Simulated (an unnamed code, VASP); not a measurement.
# Cross-check of InSe between VASP and the unnamed code, part 2 of 2

Aim: how closely do two programs agree when they are given the same cell, functional and k mesh?

VASP 6.6.1 and the unnamed code.

So far: The structure; VASP: relaxation of cell and atoms, PBEsol.

**3. The unnamed code: relaxation of cell and atoms, PBEsol**

Level of this step: the unnamed code beside VASP: Kohn-Sham DFT, plane waves, PBEsol (unnamed code).

The unnamed code runs on its default PAW (the set named soft_2) files.

The same cell, functional, mesh and smearing now go to the unnamed code, which takes its cutoff from its data sets.

The input, input.yaml:

```yaml
crystal:
  lattice:
    - [2.0, 1.1547005384, 8.3166666667]
    - [-2.0, 1.1547005384, 8.3166666667]
    - [0.0, -2.3094010768, 8.3166666667]
  atoms:
    - { symbol: In, position: [0.8878, 0.8878, 0.8878] }
    - { symbol: In, position: [0.0, 0.0, 0.0] }
    - { symbol: Se, position: [0.17, 0.17, 0.17] }
    - { symbol: Se, position: [0.3845, 0.3845, 0.3845] }
hamiltonian:
  xc: pbesol
  pseudopotentials: { kind: paw }
kpoints:
  mp_grid: { grid: [10, 10, 10] }
scf:
  occupations: { method: gaussian, width: 0.03 }
relax:
  f_tol: 0.01
  max_steps: 60
  cell: { stress_tol: 0.05 }
output:
  forces: true
  stress: true
```

Started as:

```console
dft run input.yaml --threads 4 --pin off --max-ram 9216MiB --backend cpu --events-out ev --progress --plain --runs-dir out
```

Numbers of over 12 decimals in the logs are rounded to 6 here.

What it wrote:

```text
basis.fft_grid_basis auto: the FFT boxes are laid along the combinations [[1, 0, -1], [0, 1, -1], [0, 0, 1]] of the cell's own vectors, 4.000, 4.000 and 8.631 Å long. The dense box has 27×27×60 points. Along the cell's own vectors, as sized, it would have 60×60×60, 4.94 times as many. Of the 6 symmetry operations that the crystal satisfies within crystal.symmetry.tolerance (time reversal apart; of a slab, those that  [...]
Engine: dft, aarch64-unknown-linux-gnu
Pseudopotentials: kind: paw
Pseudopotential: In, paw, valence charge 13, recommended cutoff 420 eV (normal), In.paw
Pseudopotential: Se, paw, valence charge 16, recommended cutoff 420 eV (normal), Se.paw
Functional definition: PBEsol
  exchange = pbesol_x
  correlation = pbesol_c
Crystal: 4 atoms, lattice volume = 115.239 Å³
Basis set: ecut = 420 eV, 2283 PW (Γ), FFT grids on a1−a3, a2−a3, a3, exchange–correlation on 54×54×120 points (8 copies of the dense FFT grid, shifted against one another)
Bands: 35, of which v1, the nominal top of the filled ones, is band 29 counted from 1 (28 counted from 0)
Symmetry: 6 space group operations
Space group: R3m (ITA 160), of the structure as read, at distance tolerance 4.9e-5 Å
k-points: 116 of 1000 (time reversal used)
Non-local potential: In, projectors of the file, l = 0: 2, l = 1: 2, l = 2: 2, l = 3: 2
Non-local potential: Se, projectors of the file, l = 0: 2, l = 1: 2, l = 2: 3, l = 3: 1
PAW form: soft (Blöchl's): semilocal exchange-correlation on the pseudo side does not see the compensation charge
PAW frozen core: In, regenerated for the run's functional, and the local potential with it (the file was generated under x = pbe(κ = 0.804, μ = 0.219515), c = pbe(β = 0.066725))
PAW frozen core: Se, regenerated for the run's functional, and the local potential with it (the file was generated under x = pbe(κ = 0.804, μ = 0.219515), c = pbe(β = 0.066725))
PAW one-centre angular grid: In, 590 points (default); XC on 64 Gauss nodes
PAW one-centre angular grid: Se, 590 points (default); XC on 64 Gauss nodes
Initial density: superposition of atomic densities (neutral atoms: chi_scale 0, normalization atom), corrected by the library's trained network
Initial wavefunctions: pseudopotential atomic-orbital guess
Functional: x = pbesol(κ = 0.804, μ = 0.123457), c = pbesol(β = 0.046)
SCF iter   1: F=—  HF=-21901.168036 eV  |F-HF|=—  |Δ(HF+E_count)|=         —  Δρ=4.22e-3  dr2=4.51e-2  ethr=1.77e-3  ⟨swp⟩=6.8  Hψ=17425  notcnv=0
preconditioner: auto → Resta (q_TF=auto, 2.433 Å⁻¹)  ε∞=3.4  [insulator: Δε(μ)=0.283 eV  Ē_g=13.874 eV  σ=0.030 eV  W_gap=1.00  n_scr=30 (ndim 8)  ℏωp=21.3 eV  f_vac=0.077  D(μ)=0.00/eV (n_scr^D=0)  ε∞_Penn≈3.4]
SCF iter   2: F=—  HF=-21901.156603 eV  |F-HF|=—  |Δ(HF+E_count)|=   1.14e-2  Δρ=1.54e-3  dr2=2.90e-3  ethr=7.78e-5  ⟨swp⟩=2.8  Hψ=5787  notcnv=0  defer=133
SCF iter   3: F=—  HF=-21901.156198 eV  |F-HF|=—  |Δ(HF+E_count)|=   4.05e-4  Δρ=6.55e-4  dr2=6.06e-4  ethr=5.00e-6  ⟨swp⟩=2.0  Hψ=5682  notcnv=0  defer=133
SCF iter   4: F=—  HF=-21901.156264 eV  |F-HF|=—  |Δ(HF+E_count)|=   6.57e-5  Δρ=1.95e-4  dr2=5.42e-5  ethr=1.05e-6  ⟨swp⟩=2.0  Hψ=4734  notcnv=0  defer=133
SCF iter   5: F=—  HF=-21901.156294 eV  |F-HF|=—  |Δ(HF+E_count)|=   3.03e-5  Δρ=4.12e-5  dr2=2.29e-6  ethr=9.35e-8  ⟨swp⟩=2.0  Hψ=4968  notcnv=0  defer=133
SCF iter   6: F=—  HF=-21901.156297 eV  |F-HF|=—  |Δ(HF+E_count)|=   2.96e-6  Δρ=9.13e-6  dr2=1.27e-7  ethr=3.94e-9  ⟨swp⟩=2.0  Hψ=5160  notcnv=0  defer=133
SCF iter   7: F=-21901.156297 eV  HF=-21901.156297 eV  |F-HF|=4.54e-9  |Δ(HF+E_count)|=   1.63e-7  Δρ=3.13e-6  dr2=1.29e-8  ethr=1.72e-10  ⟨swp⟩=4.0  Hψ=13265  notcnv=0
SCF 1 converged in 7 iterations: F = -21901.156297 eV  dr2 = 1.29e-8
  greatest PAW one-centre occupation: 1.000 electrons in one spin orbital (limit 2), on the Se atom at site 2 (counted from 0), in its partial waves of l = 2
relax step   1: F+E_penalty+E_count = -21901.15629707 eV  Δ(F+E_penalty+E_count) = +0.000e0 eV  max|allowed force component| = 1.557e-1 eV/Å  Δτ_max = 0.0000 Å  P = +0.240 GPa  Ω = 115.239 Å³  (7 SCF iters, dr2 threshold 1.00e-7 eV, accepted)
[...]
relax step   2: F+E_penalty+E_count = -21901.13926238 eV  Δ(F+E_penalty+E_count) = +1.703e-2 eV  max|allowed force component| = 4.547e-1 eV/Å  Δτ_max = 0.0896 Å  P = +0.389 GPa  Ω = 117.876 Å³  energy of the carried Pulay correction = -4.603e-4 eV  (7 SCF iters, dr2 threshold 4.00e-7 eV, rejected (line search))
[...]
relax step   3: F+E_penalty+E_count = -21901.15994221 eV  Δ(F+E_penalty+E_count) = -3.645e-3 eV  max|allowed force component| = 6.897e-3 eV/Å  Δτ_max = 0.0338 Å  P = -0.043 GPa  Ω = 116.972 Å³  energy of the carried Pulay correction = -3.043e-4 eV  (10 SCF iters, accepted)
[...]
relax step   4: F+E_penalty+E_count = -21901.16008815 eV  Δ(F+E_penalty+E_count) = -1.459e-4 eV  max|allowed force component| = 2.441e-3 eV/Å  Δτ_max = 0.0069 Å  P = +0.007 GPa  Ω = 117.099 Å³  energy of the carried Pulay correction = -3.265e-4 eV  (6 SCF iters, dr2 threshold 1.39e-8 eV, accepted)
[...]
relax step   5: F+E_penalty+E_count = -21901.16011669 eV  Δ(F+E_penalty+E_count) = -2.854e-5 eV  max|allowed force component| = 9.694e-3 eV/Å  Δτ_max = 0.0036 Å  P = -0.006 GPa  Ω = 117.214 Å³  energy of the carried Pulay correction = -3.464e-4 eV  (5 SCF iters, dr2 threshold 1.08e-8 eV, accepted)
[...]
relax step   6: F+E_penalty+E_count = -21901.16045991 eV  Δ(F+E_penalty+E_count) = -3.432e-4 eV  max|allowed force component| = 9.753e-3 eV/Å  Δτ_max = 0.0000 Å  P = -0.007 GPa  Ω = 117.214 Å³  stress off target by 2.59e-2 GPa  SCF on the basis re-selected at this cell (its energy is not comparable with the rows above)  (7 SCF iters)
basis re-selected at this cell: Δ(F+E_penalty+E_count) = -3.432e-4 eV, ΔP = -0.001 GPa vs the last step (what re-selecting the basis moved, of the pressure what is left beyond the Pulay correction that the steps carried, after the strain that the cell walked since its last selection, with what the two solves' SCF thresholds leave and, on support functions, any second-order correction that the steps lacked; it is no m [...]
SCF converged after 7 iterations
Free energy (F): -21901.160460 eV
Harris-Foulkes:  -21901.160460 eV  (|F-HF|=2.18e-11)
Internal energy: -21901.160460 eV  (E = F + TS)
E sigma→0 (E₀):  -21901.160460 eV
Fermi energy:    7.280019 eV
--- Per-component energies (eV) ---
  E_band       = -922.618142
  E_kinetic    = 723.092598
  E_local      = -7921.008492  (includes V_loc(G=0)·N_el)
  E_nonlocal   = -448.438320
  E_hartree    = 3644.625558
  E_xc         = -632.900737
  E_vxc        = -394.995486  (∫ρ·V_xc dr)
  E_paw        = -11904.097865  (= ΣΔE_a)
  E_vpaw       = -170.518500  (= ΣTr[D̂ρ^β])
  E_aug_tail   = -0.001159  (compensation charges beyond the density's cutoff)
  E_ewald      = -5364.920747
  E_core_change = 2.488706  (= ΣΔE_core)
  E_smearing   = -0.000000  (= −TS)
  E_closure    = 0.000000  (closes the sum)
  Σ components = -21901.160460   (vs F -21901.160460, Δ=0.00e0)
--- Forces (eV/Å), atoms counted from 1 ---
  atom   1  In    -0.00000000    -0.00000000    -0.00764081
  atom   2  In     0.00000000    -0.00000000     0.00812775
  atom   3  Se     0.00000000     0.00000000     0.00926548
  atom   4  Se     0.00000000     0.00000000    -0.00975261
  max |Σ_I F_I| component: 1.91e-7 eV/Å
--- Stress (GPa, compression-positive) ---
        0.002908       0.000000       0.000000
        0.000000       0.002908       0.000000
        0.000000      -0.000000      -0.025932
  P = ⅓ Tr σ = -0.0067 GPa (-0.067 kbar)
--- Relaxed structure (5 steps of the walk, 4 accepted, 1 SCFs on fresh bases) ---
  F+E_penalty+E_count = -21901.16045991 eV   max|allowed force component| = 9.753e-3 eV/Å   (the final SCF, on the basis selected at the relaxed cell)
  cell:  # Å, volume = 117.2143 Å³
    - [2.003746, 1.156863, 8.427611]
    - [-2.003746, 1.156863, 8.427611]
    - [4.522175373972096e-18, -2.313727, 8.427611]
  atoms:
    - { symbol: In, position: [0.888994, 0.888994, 0.888994] }
    - { symbol: In, position: [-0.00118682, -0.00118682, -0.00118682] }
    - { symbol: Se, position: [0.171744, 0.171744, 0.171744] }
    - { symbol: Se, position: [0.382749, 0.382749, 0.382749] }
```

Wall time 67 s (4 threads of Arm Neoverse V1, shared host); peak memory 0.72 GiB; 4.3 min of CPU time.

**4. Comparison**

Known differences besides the PAW data sets themselves: both relaxations stop at a tolerance, which leaves soft axes loose, and VASP keeps its plane-wave basis; the data sets hold 58 valence electrons in the unnamed code (default PAW (the set named soft_2) files) and 38 in VASP; the cutoff is 420 eV in the unnamed code and 450 eV in VASP; the unnamed code makes its cores anew for this functional, VASP keeps those of its PBE data sets; VASP leaves aspherical gradient terms in its spheres out (LASPH is not set), the unnamed code keeps them; the unnamed code adds a Pulay correction to the stress that steers its cell, VASP none. Total energies have different zeros and are not compared.

The two programs side by side:

```tsv
quantity	unnamed code	VASP	difference
volume (Å³)	117.21	117.38	-0.14 %
edge a after relaxation, in the typed setting (Å)	8.739	8.738	+0.02 %
```

The walks stopped with -0.01 GPa left in the unnamed code and 0.00 GPa in VASP; each walk ends within a tolerance, so the volume difference is uncertain by about these residues over the bulk modulus, most in soft cells.

**5. Summary of results**

```json
{
 "difference in volume (relaxation of cell and atoms, PBEsol)": "-0.14 %"
}
```

The difference in volume is -0.14 % (relaxation of cell and atoms, PBEsol), within the 1.2 % picked in this series as the mark of a large difference, as far as the stopping tolerances let one tell. How closely two codes agree says nothing of how well the functional describes the real material.

[Lines on the potential files, build, host, timing and source positions are cut from VASP's logs without a mark.]

[Logs are printed without paths, hosts, clocks, repeated set-up lines and the standing remarks that a program may print on its own settings, such as how far it seeks lower states.]

[Hosts, paths, dates, database ids (printed as entryN), source tags and the programs' standing remarks are cut or masked in the printed files.]
